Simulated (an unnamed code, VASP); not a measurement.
# AlP5O14 (glassy 83P2O5-17Al2O3 (mol %)) in two plane-wave programs

One calculation is typed for both programs; each brings its own data sets. How far apart do they land? Of the first pair: The structure shown is the start of the unnamed-code relaxation below; VASP solves that cell, so the two are compared at the walk's first step.

Main program and level: unnamed code; plane waves, with VASP 6.6.1 beside it; PBE.

## Step 1: The structure

The cell holds 80 atoms: 20 P, 4 Al and 56 O. Cell: a = 10.138 Å, b = 10.138 Å, c = 10.138 Å, α = 90.0°, β = 90.0°, γ = 90.0°. As first built, before any earlier steps moved the atoms or strained the cell (in the runner's words): 80 atoms (20 P, 4 Al, 56 O) placed at random at 2.43 g/cm^3, melted at 4000 K for 10 ps at fixed volume with the Morse and Coulomb pair potential with partial charges (Pedone, Malavasi, Menziani, Cormack and Segre, J. Phys. Chem. B 110, 11780 (2006)). Quenched from 4000 K to 300 K at 6 K/ps and fixed volume, held 10 ps at zero pressure.

## Step 2: unnamed code: relaxation, PBE

The unnamed code runs on its PAW soft_1 files.

The two programs are compared at the cell with which this relaxation starts, whose forces are those of its first step.

The input, input.yaml:

```yaml
crystal:
  lattice:
    - [10.13788, 0.0, 0.0]
    - [0.0, 10.13788, 0.0]
    - [0.0, 0.0, 10.13788]
  atoms:
    - { symbol: P, position: [0.89564, 0.83352, 0.90719] }
    - { symbol: P, position: [0.94592, 0.36807, 0.40019] }
    - { symbol: P, position: [0.82072, 0.60889, 0.70825] }
    - { symbol: P, position: [0.21219, 0.44798, 0.05966] }
    - { symbol: P, position: [0.04901, 0.69669, 0.14733] }
    - { symbol: P, position: [0.55341, 0.24873, 0.00188] }
    - { symbol: P, position: [0.86927, 0.9634, 0.3748] }
    - { symbol: P, position: [0.31876, 0.64356, 0.6194] }
    - { symbol: P, position: [0.39003, 0.88753, 0.79302] }
    - { symbol: P, position: [0.53273, 0.29483, 0.41695] }
    - { symbol: P, position: [0.2501, 0.38028, 0.75526] }
    - { symbol: P, position: [0.76397, 0.18807, 0.21273] }
    - { symbol: P, position: [0.82021, 0.03899, 0.67019] }
    - { symbol: P, position: [0.95335, 0.32265, 0.70309] }
    - { symbol: P, position: [0.92805, 0.32964, 0.02085] }
    - { symbol: P, position: [0.4749, 0.89597, 0.29867] }
    - { symbol: P, position: [0.15115, 0.01397, 0.94574] }
    - { symbol: P, position: [0.24697, 0.31828, 0.34093] }
    - { symbol: P, position: [0.52411, 0.59749, 0.39747] }
    - { symbol: P, position: [0.51287, 0.53298, 0.09383] }
    - { symbol: Al, position: [0.60688, 0.82743, 0.02025] }
    - { symbol: Al, position: [0.17581, 0.00244, 0.26998] }
    - { symbol: Al, position: [0.51828, 0.16244, 0.70152] }
    - { symbol: Al, position: [0.8357, 0.66448, 0.40032] }
    - { symbol: O, position: [0.12602, 0.13043, 0.85544] }
    - { symbol: O, position: [0.19421, 0.69214, 0.56519] }
    - { symbol: O, position: [0.2811, 0.40436, 0.46646] }
    - { symbol: O, position: [0.10552, 0.35817, 0.7147] }
    - { symbol: O, position: [0.583, 0.65255, 0.04301] }
    - { symbol: O, position: [0.86436, 0.67428, 0.5781] }
    - { symbol: O, position: [0.59448, 0.24126, 0.86001] }
    - { symbol: O, position: [0.76691, 0.86248, 0.98238] }
    - { symbol: O, position: [0.26423, 0.92523, 0.88345] }
    - { symbol: O, position: [0.19218, 0.17127, 0.34186] }
    - { symbol: O, position: [0.23936, 0.40827, 0.91171] }
    - { symbol: O, position: [0.40541, 0.27441, 0.33815] }
    - { symbol: O, position: [0.84195, 0.00454, 0.52004] }
    - { symbol: O, position: [0.5533, 0.97784, 0.38916] }
    - { symbol: O, position: [0.64079, 0.24531, 0.31252] }
    - { symbol: O, position: [0.83698, 0.82633, 0.35598] }
    - { symbol: O, position: [0.50299, 0.85895, 0.88598] }
    - { symbol: O, position: [0.13239, 0.57928, 0.0835] }
    - { symbol: O, position: [0.67225, 0.0509, 0.6924] }
    - { symbol: O, position: [0.88909, 0.17001, 0.69511] }
    - { symbol: O, position: [0.55185, 0.22695, 0.54776] }
    - { symbol: O, position: [0.66063, 0.65265, 0.40479] }
    - { symbol: O, position: [0.29474, 0.52241, 0.70984] }
    - { symbol: O, position: [0.43171, 0.6231, 0.5216] }
    - { symbol: O, position: [0.41571, 0.19538, 0.01647] }
    - { symbol: O, position: [0.95194, 0.32532, 0.54744] }
    - { symbol: O, position: [0.13065, 0.81141, 0.18651] }
    - { symbol: O, position: [0.50437, 0.54171, 0.24672] }
    - { symbol: O, position: [0.33247, 0.94759, 0.29135] }
    - { symbol: O, position: [0.16416, 0.05697, 0.08715] }
    - { symbol: O, position: [0.36789, 0.53247, 0.05371] }
    - { symbol: O, position: [0.79358, 0.04508, 0.2678] }
    - { symbol: O, position: [0.67668, 0.60815, 0.72472] }
    - { symbol: O, position: [0.96042, 0.7408, 0.02939] }
    - { symbol: O, position: [0.53693, 0.8923, 0.15881] }
    - { symbol: O, position: [0.65049, 0.17847, 0.09609] }
    - { symbol: O, position: [0.85896, 0.4843, 0.39845] }
    - { symbol: O, position: [0.54891, 0.44034, 0.43787] }
    - { symbol: O, position: [0.87551, 0.70024, 0.81872] }
    - { symbol: O, position: [0.4115, 0.01034, 0.71543] }
    - { symbol: O, position: [0.35474, 0.28185, 0.72334] }
    - { symbol: O, position: [0.83542, 0.43815, 0.06355] }
    - { symbol: O, position: [0.97246, 0.64222, 0.25928] }
    - { symbol: O, position: [0.46576, 0.74918, 0.34012] }
    - { symbol: O, position: [0.87448, 0.21068, 0.09213] }
    - { symbol: O, position: [0.00987, 0.99006, 0.34509] }
    - { symbol: O, position: [0.92108, 0.31636, 0.86942] }
    - { symbol: O, position: [0.87453, 0.4658, 0.70797] }
    - { symbol: O, position: [0.87104, 0.2684, 0.31118] }
    - { symbol: O, position: [0.56081, 0.39489, 0.05025] }
    - { symbol: O, position: [0.02259, 0.92676, 0.92985] }
    - { symbol: O, position: [0.36467, 0.7622, 0.71048] }
    - { symbol: O, position: [0.0694, 0.36599, 0.06227] }
    - { symbol: O, position: [0.08419, 0.37499, 0.35068] }
    - { symbol: O, position: [0.86789, 0.93135, 0.76828] }
    - { symbol: O, position: [0.25311, 0.39072, 0.19648] }
kpoints:
  mp_grid: { grid: [1, 1, 1] }
hamiltonian:
  xc: pbe
  pseudopotentials: { kind: paw, paw: { folder: soft_1 } }
scf:
  occupations: { method: fermi_dirac, width: 0.05 }
output:
  forces: true
relax:
  f_tol: 0.05
  max_steps: 120
```

The run is started by

```sh
> dft run input.yaml --threads 4 --pin off --max-ram 8192MiB --backend cpu --events-out ev --progress --plain --runs-dir out
```

Numbers of over 12 decimals in the logs are rounded to 6 here.

What it wrote:

```text
Engine: dft, aarch64-unknown-linux-gnu
Pseudopotentials: kind: paw
Pseudopotential: P, paw, valence charge 5, recommended cutoff 420 eV (normal), soft_1/P.paw
Pseudopotential: Al, paw, valence charge 3, recommended cutoff 420 eV (normal), soft_1/Al.paw
Pseudopotential: O, paw, valence charge 6, recommended cutoff 420 eV (normal), soft_1/O.paw
Functional definition: PBE
  parameter kappa = 0.804
  parameter beta = 0.066725
  exchange = pbe_x(kappa = kappa, mu = beta*pi^2/3)
  correlation = pbe_c(beta = beta)
Crystal: 80 atoms, lattice volume = 1041.937 Å³
Basis set: ecut = 420 eV, 20341 PW (Γ), exchange–correlation on 144×144×144 points (8 copies of the dense FFT grid, shifted against one another)
Bands: 304, of which v1, the nominal top of the filled ones, is band 224 counted from 1 (223 counted from 0)
Symmetry: 1 space group operations
Space group: P1 (ITA 1), of the structure as read, at distance tolerance 1.0e-4 Å
k-points: 1
Non-local potential: P, projectors of the file, l = 0: 2, l = 1: 2, l = 2: 1
Non-local potential: Al, projectors of the file, l = 0: 2, l = 1: 2, l = 2: 1
Non-local potential: O, projectors of the file, l = 0: 2, l = 1: 2, l = 2: 1
PAW form: soft (Blöchl's): semilocal exchange-correlation on the pseudo side does not see the compensation charge
PAW one-centre angular grid: P, 110 points (default); XC on 64 Gauss nodes
PAW one-centre angular grid: Al, 110 points (default); XC on 64 Gauss nodes
PAW one-centre angular grid: O, 110 points (default); XC on 64 Gauss nodes
Initial density: superposition of atomic densities (chi_scale 0.1, normalization cell, long waves kept (reshape's long-wave potential 0.11 eV rms))
Initial wavefunctions: pseudopotential atomic-orbital guess
Functional: x = pbe(κ = 0.804, μ = 0.219515), c = pbe(β = 0.066725)
SCF iter   1: F=—  HF=-49105.632759 eV  |F-HF|=—  |Δ(HF+E_count)|=         —  Δρ=1.34e-1  dr2=1.70e2  ethr=3.10e-3  ⟨swp⟩=7.0  Hψ=1604  notcnv=0  defer=35
preconditioner: auto → Resta (q_TF=auto, 2.370 Å⁻¹)  ε∞=2.8  [insulator: Δε(μ)=4.653 eV  Ē_g=17.903 eV  σ=0.050 eV  W_gap=1.00  n_scr=250 (ndim 8)  ℏωp=24.3 eV  f_vac=0.126  D(μ)=0.00/eV (n_scr^D=0)  ε∞_Penn≈2.8]
SCF iter   2: F=—  HF=-49057.809523 eV  |F-HF|=—  |Δ(HF+E_count)|=    4.78e1  Δρ=4.42e-2  dr2=9.99e0  ethr=3.10e-3  ⟨swp⟩=4.0  Hψ=685  notcnv=0  defer=75
SCF iter   3: F=—  HF=-49056.281883 eV  |F-HF|=—  |Δ(HF+E_count)|=    1.53e0  Δρ=2.12e-2  dr2=2.98e0  ethr=2.23e-3  ⟨swp⟩=2.0  Hψ=372  notcnv=0  defer=75
SCF iter   4: F=—  HF=-49056.080805 eV  |F-HF|=—  |Δ(HF+E_count)|=   2.01e-1  Δρ=9.92e-3  dr2=7.68e-1  ethr=6.64e-4  ⟨swp⟩=4.0  Hψ=436  notcnv=0  defer=75
SCF iter   5: F=—  HF=-49055.938747 eV  |F-HF|=—  |Δ(HF+E_count)|=   1.42e-1  Δρ=1.81e-3  dr2=3.59e-2  ethr=1.71e-4  ⟨swp⟩=2.0  Hψ=534  notcnv=0  defer=75
SCF iter   6: F=—  HF=-49055.956411 eV  |F-HF|=—  |Δ(HF+E_count)|=   1.77e-2  Δρ=9.57e-4  dr2=8.51e-3  ethr=8.02e-6  ⟨swp⟩=3.0  Hψ=441  notcnv=0  defer=75
SCF iter   7: F=—  HF=-49055.957444 eV  |F-HF|=—  |Δ(HF+E_count)|=   1.03e-3  Δρ=4.03e-4  dr2=1.56e-3  ethr=1.90e-6  ⟨swp⟩=3.0  Hψ=433  notcnv=0  defer=75
SCF iter   8: F=—  HF=-49055.957560 eV  |F-HF|=—  |Δ(HF+E_count)|=   1.15e-4  Δρ=9.71e-5  dr2=1.07e-4  ethr=3.48e-7  ⟨swp⟩=2.0  Hψ=412  notcnv=0  defer=75
SCF iter   9: F=-49055.957586 eV  HF=-49055.957610 eV  |F-HF|=2.33e-5  |Δ(HF+E_count)|=   4.98e-5  Δρ=6.98e-5  dr2=4.07e-5  ethr=1.40e-8  ⟨swp⟩=4.0  Hψ=1094  notcnv=0
SCF 1 converged in 9 iterations: F = -49055.957586 eV  dr2 = 4.07e-5
  greatest PAW one-centre occupation: 0.876 electrons in one spin orbital (limit 2), on the O atom at site 25 (counted from 0), in its partial waves of l = 0
relax step   1: F+E_penalty+E_count = -49055.95758621 eV  Δ(F+E_penalty+E_count) = +0.000e0 eV  max|allowed force component| = 6.260e0 eV/Å  Δτ_max = 0.0000 Å  (9 SCF iters, dr2 threshold 6.25e-5 eV, accepted)
Initial density: handed on by an earlier stage of this run
Initial wavefunctions: those handed on with the density
iter 1 solved again at ethr=1.37e-4 eV; its pass at ethr=3.10e-3 eV (dr2=6.12e-1 eV) is discarded
SCF iter   1: F=—  HF=-49059.162379 eV  |F-HF|=—  |Δ(HF+E_count)|=         —  Δρ=9.90e-3  dr2=6.29e-1  ethr=1.37e-4  ⟨swp⟩=2.0  Hψ=1207  notcnv=0  defer=75
preconditioner: auto → Resta (q_TF=auto, 2.370 Å⁻¹)  ε∞=3.2  [insulator: Δε(μ)=1.625 eV  Ē_g=16.593 eV  σ=0.050 eV  W_gap=1.00  n_scr=250 (ndim 8)  ℏωp=24.3 eV  f_vac=0.194  D(μ)=0.00/eV (n_scr^D=0)  ε∞_Penn≈3.2]
SCF iter   2: F=—  HF=-49059.017992 eV  |F-HF|=—  |Δ(HF+E_count)|=   1.44e-1  Δρ=4.88e-3  dr2=1.40e-1  ethr=1.37e-4  ⟨swp⟩=2.0  Hψ=337  notcnv=0  defer=75
SCF iter   3: F=—  HF=-49058.995947 eV  |F-HF|=—  |Δ(HF+E_count)|=   2.20e-2  Δρ=1.86e-3  dr2=2.59e-2  ethr=3.12e-5  ⟨swp⟩=2.0  Hψ=406  notcnv=0  defer=75
[...]
atom  42  O     -0.00093139    -0.00029748    -0.00159376
  atom  43  O      0.00254382     0.00043646    -0.00199268
  atom  44  O      0.00134615     0.00166252     0.00538962
  atom  45  O     -0.00245572     0.00062135    -0.00016409
  atom  46  O      0.01012412    -0.00304280     0.00511652
  atom  47  O     -0.00113257    -0.00486257     0.00461166
  atom  48  O      0.00445262     0.00163041    -0.00554607
  atom  49  O     -0.00526981     0.00321537     0.00104302
  atom  50  O      0.00031552    -0.00196227     0.00262994
  atom  51  O      0.00278871    -0.00078785     0.00280960
  atom  52  O     -0.00224234     0.00676883    -0.00964214
  atom  53  O     -0.00131152    -0.00420450    -0.00372023
  atom  54  O     -0.00160948    -0.00382959    -0.00368158
  atom  55  O     -0.00865870    -0.00144489     0.00068626
  atom  56  O      0.00119734     0.00006209    -0.00221849
  atom  57  O     -0.00571405    -0.00279448     0.00002402
  atom  58  O     -0.00117110    -0.00271185    -0.00263325
  atom  59  O     -0.00044920     0.00316019    -0.00233386
  atom  60  O      0.00837166    -0.00189256     0.00932356
  atom  61  O     -0.00324796     0.00583737     0.00128612
  atom  62  O     -0.00613005     0.00673928     0.00932676
  atom  63  O     -0.00099794     0.00095047     0.00193983
  atom  64  O      0.00211137     0.00785684     0.00062051
  atom  65  O     -0.00076862    -0.00559557     0.00028986
[...]
atom  73  O      0.00287048    -0.00068748    -0.00270825
  atom  74  O      0.00422501     0.00212209     0.00312652
  atom  75  O     -0.00115797    -0.00359359    -0.00606017
  atom  76  O      0.00050586    -0.00171054     0.00030664
  atom  77  O      0.00985426     0.00713554     0.00482462
  atom  78  O     -0.00263205     0.00019823     0.00752824
  atom  79  O      0.00028467     0.00816720     0.00029143
  atom  80  O      0.00623642    -0.00957111     0.00487022
  max |Σ_I F_I| component: 9.19e-5 eV/Å
--- Relaxed structure (14 steps of the walk, 14 accepted, 0 SCFs on fresh bases) ---
  F+E_penalty+E_count = -49065.96483861 eV   max|allowed force component| = 1.372e-2 eV/Å
  atoms:
    - { symbol: P, position: [0.894615, 0.792789, 0.936249] }
    - { symbol: P, position: [0.945842, 0.395350, 0.404768] }
    - { symbol: P, position: [0.824329, 0.616169, 0.711328] }
    - { symbol: P, position: [0.203482, 0.448370, 0.081574] }
    - { symbol: P, position: [0.039500, 0.697139, 0.173363] }
    - { symbol: P, position: [0.539737, 0.245026, 0.00853086] }
    - { symbol: P, position: [0.876774, 0.987401, 0.370422] }
    - { symbol: P, position: [0.328536, 0.660905, 0.622747] }
    - { symbol: P, position: [0.384716, 0.897960, 0.805062] }
    - { symbol: P, position: [0.541511, 0.292217, 0.415837] }
    - { symbol: P, position: [0.258825, 0.394664, 0.772446] }
    - { symbol: P, position: [0.777323, 0.212700, 0.219715] }
    - { symbol: P, position: [0.816496, 0.062291, 0.651224] }
    - { symbol: P, position: [0.961276, 0.332911, 0.707013] }
    - { symbol: P, position: [0.936672, 0.341797, 0.020555] }
    - { symbol: P, position: [0.463915, 0.867748, 0.302118] }
    - { symbol: P, position: [0.131662, -0.00279355, 0.912505] }
    - { symbol: P, position: [0.280418, 0.275844, 0.326042] }
    - { symbol: P, position: [0.520246, 0.597945, 0.385033] }
    - { symbol: P, position: [0.491237, 0.532874, 0.083566] }
    - { symbol: Al, position: [0.595320, 0.815076, 0.022812] }
    - { symbol: Al, position: [0.172677, -0.012572, 0.224431] }
    - { symbol: Al, position: [0.516034, 0.162981, 0.713612] }
    - { symbol: Al, position: [0.830576, 0.671147, 0.416673] }
    - { symbol: O, position: [0.118028, 0.095310, 0.808148] }
    - { symbol: O, position: [0.204257, 0.704203, 0.564369] }
    - { symbol: O, position: [0.270999, 0.335553, 0.457623] }
    - { symbol: O, position: [0.122399, 0.369391, 0.700270] }
    - { symbol: O, position: [0.563722, 0.645183, 0.017432] }
    - { symbol: O, position: [0.879653, 0.677566, 0.586896] }
    - { symbol: O, position: [0.594736, 0.213445, 0.870960] }
    - { symbol: O, position: [0.755859, 0.845895, 0.952235] }
    - { symbol: O, position: [0.242332, 0.885810, 0.870298] }
    - { symbol: O, position: [0.205770, 0.156000, 0.283182] }
    - { symbol: O, position: [0.223626, 0.414914, 0.923636] }
    - { symbol: O, position: [0.440199, 0.241883, 0.309646] }
    - { symbol: O, position: [0.850872, 0.080633, 0.493202] }
    - { symbol: O, position: [0.518727, 0.917810, 0.426932] }
    - { symbol: O, position: [0.677198, 0.257831, 0.354722] }
    - { symbol: O, position: [0.818528, 0.853394, 0.390317] }
    - { symbol: O, position: [0.486790, 0.891235, 0.913650] }
    - { symbol: O, position: [0.113775, 0.576590, 0.104884] }
    - { symbol: O, position: [0.669270, 0.073865, 0.671360] }
    - { symbol: O, position: [0.873861, 0.200773, 0.713296] }
    - { symbol: O, position: [0.522956, 0.232623, 0.549891] }
    - { symbol: O, position: [0.654072, 0.660870, 0.395226] }
    - { symbol: O, position: [0.308251, 0.535686, 0.725953] }
    - { symbol: O, position: [0.451586, 0.627820, 0.538803] }
[...]
- { symbol: O, position: [0.896628, 0.280005, 0.299731] }
    - { symbol: O, position: [0.534546, 0.406190, 0.00512968] }
    - { symbol: O, position: [0.00260869, 0.898157, 0.925881] }
    - { symbol: O, position: [0.396325, 0.764472, 0.725622] }
    - { symbol: O, position: [0.079930, 0.343914, 0.089776] }
    - { symbol: O, position: [0.071141, 0.441951, 0.350088] }
    - { symbol: O, position: [0.884123, 0.944723, 0.701519] }
    - { symbol: O, position: [0.280441, 0.383513, 0.200367] }
```

It took 99 s on 4 threads of Arm Neoverse V1, shared host; peak memory 1.1 GiB.

[end of part 1 of 3]

[Lines on the potential files, build, host, timing and source positions are cut from VASP's logs without a mark.]

[Logs are printed without paths, hosts, clocks, repeated set-up lines and the standing remarks that a program may print on its own settings, such as how far it seeks lower states.]

[Hosts, paths, dates, database ids (printed as entryN), source tags and the programs' standing remarks are cut or masked in the printed files.]

[VASP runs that did not converge can be left out without a line of their own.]
